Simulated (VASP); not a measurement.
# DyAl (Pm-3m) in VASP: settings compared, part 2 of 2

VASP 6.6.1.

### Step 4. Single point, r2SCAN, collinear spin, ferromagnetic start

INCAR reads:

```
ADDGRID = F
ALGO = Normal
EDIFF = 1E-6
ENCUT = 250
ISIF = 2
ISMEAR = 0
ISPIN = 2
LASPH = T
LCHARG = F
LMAXMIX = 6
LMIXTAU = T
LORBIT = 11
LREAL = F
LWAVE = F
MAGMOM = 5 0
METAGGA = R2SCAN
NBANDS = 17
NELM = 100
PREC = Accurate
SIGMA = 0.15
```

KPOINTS reads:

```
k-points
0
Gamma
  13 13 13
```

POSCAR reads:

```
DyAl
1.0
    3.5835634000      0.0000000000      0.0000000000
    0.0000000000      3.5835634000      0.0000000000
    0.0000000000      0.0000000000      3.5835634000
Dy Al
1 1
Direct
    0.5000000000      0.5000000000      0.5000000000
    0.0000000000      0.0000000000      0.0000000000
```

Started as:

```console
> cat potpaw_PBE.64/Dy_3/POTCAR potpaw_PBE.64/Al/POTCAR > POTCAR
> mpirun -np 1 vasp_std > vasp.out
```

It took 90 s on 1 thread of Intel Xeon Platinum 8488C (Sapphire Rapids), shared host; peak memory 0.16 GiB.

The run converged, but some of its settings lie outside the range that counts as converged, so its numbers aren't taken as properties of the crystal.

Results:

* Free energy: -39.5958 eV
* Band gap on the k mesh: none (metal or under the smearing width)
* Net moment: 0.00 μB per cell
* Valence electrons inside the program's atomic spheres: Dy 8.19; Al 0.82

Caveat: the cutoff is under 1.25 times the usual one of these potentials, so pressure, stress and relaxed cells hold a basis-set (Pulay) error; the magnetic or orbital state may not be the lowest; the PAW data sets were made with another functional, which shifts forces and pressure a little; spin-orbit coupling is left out, which moves the levels of the heavy elements; the 4f electrons are frozen in the core as for a trivalent ion, so they carry no moment and show no levels.

### Step 5. Relaxation of cell and atoms, PBE, collinear spin, ferromagnetic start

INCAR reads:

```
PREC = Accurate ; ENCUT = 600
EDIFF = 1E-7 ; ISMEAR = -1
SIGMA = 0.05 ; LREAL = F
LASPH = T ; NELM = 150
ALGO = Normal ; ISIF = 3
LWAVE = F ; LCHARG = F
ISPIN = 2 ; MAGMOM = 5 0
LORBIT = 11 ; LMAXMIX = 6
GGA = PE ; IBRION = 2
NSW = 40 ; EDIFFG = -0.01
```

KPOINTS reads:

```
Automatic mesh
0
Gamma
  6 6 6
```

POSCAR is that of step 4.

Potentials or basis: VASP PAW PBE potentials, release 64 (Dy, Al).

Started as:

```console
> cat potpaw_PBE.64/Dy/POTCAR potpaw_PBE.64/Al/POTCAR > POTCAR
> mpirun -np 1 vasp_std > vasp.out
```

Wall time 3.6 min (1 thread of Intel Xeon Platinum 8559C (Emerald Rapids), shared host); peak memory 0.22 GiB.

The run converged. Its results:

- Free energy: -12.3301 eV
- Relaxed volume: 23.72 Å³/atom
- Relaxed cell: a = 3.620 Å, b = 3.620 Å, c = 3.620 Å, α = 90.00°, β = 90.00°, γ = 90.00°
- Space group after relaxing (to 0.05 Å): Pm-3m (No. 221)
- Energy gained by relaxing: 3.4 meV/atom
- Ionic steps: 3
- Pressure after relaxing: 0.0 GPa
- Band gap on the k mesh: none (metal or under the smearing width)
- Net moment: 4.72 μB per cell
- Site moments: Dy +4.63; Al -0.02 μB
- Valence electrons inside the program's atomic spheres: Dy 17.76; Al 0.79

The path:
| step | energy change (eV) | largest force (eV/Å) | pressure (GPa) | volume (Å³) |
| --- | --- | --- | --- | --- |
| 1 | 0.0000 | 0.0000 | 1.62 | 46.02 |
| 2 | -0.0066 | 0.0000 | -0.13 | 47.58 |
| 3 | -0.0067 | 0.0000 | -0.03 | 47.44 |

Final structure:
```xyz
2
Lattice="3.6199 0.0000 0.0000 0.0000 3.6199 0.0000 0.0000 0.0000 3.6199" Properties=species:S:1:pos:R:3 pbc="T T T"
Dy    1.8100    1.8100    1.8100
Al    0.0000    0.0000    0.0000
```

Levels at points of the mesh, in eV from the Fermi level:
Spin up:
| k point | band 12 | band 13 | band 14 | band 15 | band 16 | band 17 |
| --- | --- | --- | --- | --- | --- | --- |
| (0.00, 0.00, 0.00) | -2.64 | -0.40 | -0.40 | 3.64 | 3.64 | 3.64 |
| (0.50, 0.00, 0.00) | -3.19 | -2.66 | 0.69 | 1.22 | 1.22 | 5.11 |
| (0.50, 0.50, 0.00) | -2.70 | -0.81 | -0.81 | -0.55 | 2.54 | 2.54 |
| (0.50, 0.50, 0.50) | -2.32 | -2.32 | -2.32 | -0.92 | 4.09 | 4.09 |
Spin down:
| k point | band 5 | band 6 | band 7 | band 8 | band 9 | band 10 | band 11 | band 12 | band 13 | band 14 |
| --- | --- | --- | --- | --- | --- | --- | --- | --- | --- | --- |
| (0.00, 0.00, 0.00) | -7.43 | -0.31 | -0.04 | -0.04 | -0.04 | 0.00 | 0.00 | 0.75 | 0.75 | 0.75 |
| (0.50, 0.00, 0.00) | -4.64 | -3.77 | -0.34 | -0.02 | 0.08 | 0.08 | 0.58 | 0.81 | 0.81 | 1.22 |
| (0.50, 0.50, 0.00) | -4.59 | -0.85 | -0.85 | -0.42 | -0.15 | 0.00 | 0.00 | 0.13 | 0.87 | 0.94 |
| (0.50, 0.50, 0.50) | -2.21 | -2.21 | -2.21 | -1.87 | 0.01 | 0.01 | 0.01 | 0.23 | 0.85 | 0.85 |

Caveat: the magnetic or orbital state may not be the lowest; spin-orbit coupling is left out, which moves the levels of the heavy elements; without U or exact exchange the f levels are misplaced, which can shift volumes. The state reached can hang on the start; a lower one may exist.

### Step 6. Relaxation of cell and atoms, PBE, collinear spin, ferromagnetic start

INCAR is that of step 5.

KPOINTS is that of step 5.

POSCAR is that of step 5.

Potentials or basis: VASP PAW PBE potentials, release 64 (Dy_3, Al), 4f in core.

Started as:

```console
> cat potpaw_PBE.64/Dy_3/POTCAR potpaw_PBE.64/Al/POTCAR > POTCAR
> mpirun -np 1 vasp_std > vasp.out
```

It took 76 s on 1 thread of Intel Xeon Platinum 8559C (Emerald Rapids), shared host; peak memory 0.2 GiB.

It converged, with:

- Free energy: -9.0715 eV
- Relaxed volume: 23.23 Å³/atom
- Relaxed cell: a = 3.595 Å, b = 3.595 Å, c = 3.595 Å, α = 90.00°, β = 90.00°, γ = 90.00°
- Space group after relaxing (to 0.05 Å): Pm-3m (No. 221)
- Energy gained by relaxing: 0.4 meV/atom
- Ionic steps: 3
- Pressure after relaxing: 0.0 GPa
- Band gap on the k mesh: none (metal or under the smearing width)
- Net moment: 0.00 μB per cell
- Valence electrons inside the program's atomic spheres: Dy 8.11; Al 0.79

The path:
```tsv
step	energy change (eV)	largest force (eV/Å)	pressure (GPa)	volume (Å³)
1	0.0000	0.0000	0.60	46.02
2	-0.0007	0.0000	-0.18	46.59
3	-0.0008	0.0000	0.00	46.46
```

Final structure:
```
CELL_PARAMETERS angstrom
3.59489 0.00000 0.00000
0.00000 3.59489 0.00000
0.00000 0.00000 3.59489
ATOMIC_POSITIONS crystal
Dy 0.50000 0.50000 0.50000
Al 0.00000 0.00000 0.00000
```

Levels at points of the mesh, in eV from the Fermi level:
Spin up:
```csv
k point,band 4,band 5,band 6,band 7,band 8,band 9
"(0.00, 0.00, 0.00)",-7.93,-0.81,-0.81,3.27,3.27,3.27
"(0.50, 0.00, 0.00)",-5.05,-4.35,0.30,0.79,0.79,4.67
"(0.50, 0.50, 0.00)",-5.02,-1.18,-1.18,-0.91,2.09,2.09
"(0.50, 0.50, 0.50)",-2.76,-2.76,-2.76,-1.62,3.84,3.84
```
Spin down:
```
           k point  band 2  band 3  band 4  band 5  band 6  band 7  band 8  band 9  band 10  band 11
(0.00, 0.00, 0.00)  -23.11  -23.11   -7.93   -0.81   -0.81    3.27    3.27    3.27     4.14     4.14
(0.50, 0.00, 0.00)  -23.07  -23.07   -5.05   -4.35    0.30    0.79    0.79    4.67     5.09     5.84
(0.50, 0.50, 0.00)  -23.41  -23.04   -5.02   -1.18   -1.18   -0.91    2.09    2.09     5.25     5.83
(0.50, 0.50, 0.50)  -23.36  -23.36   -2.76   -2.76   -2.76   -1.62    3.84    3.84     3.84     6.30
```

Caveat: the magnetic or orbital state may not be the lowest; spin-orbit coupling is left out, which moves the levels of the heavy elements; the 4f electrons are frozen in the core as for a trivalent ion, so they carry no moment and show no levels. The state reached can hang on the start; a lower one may exist.
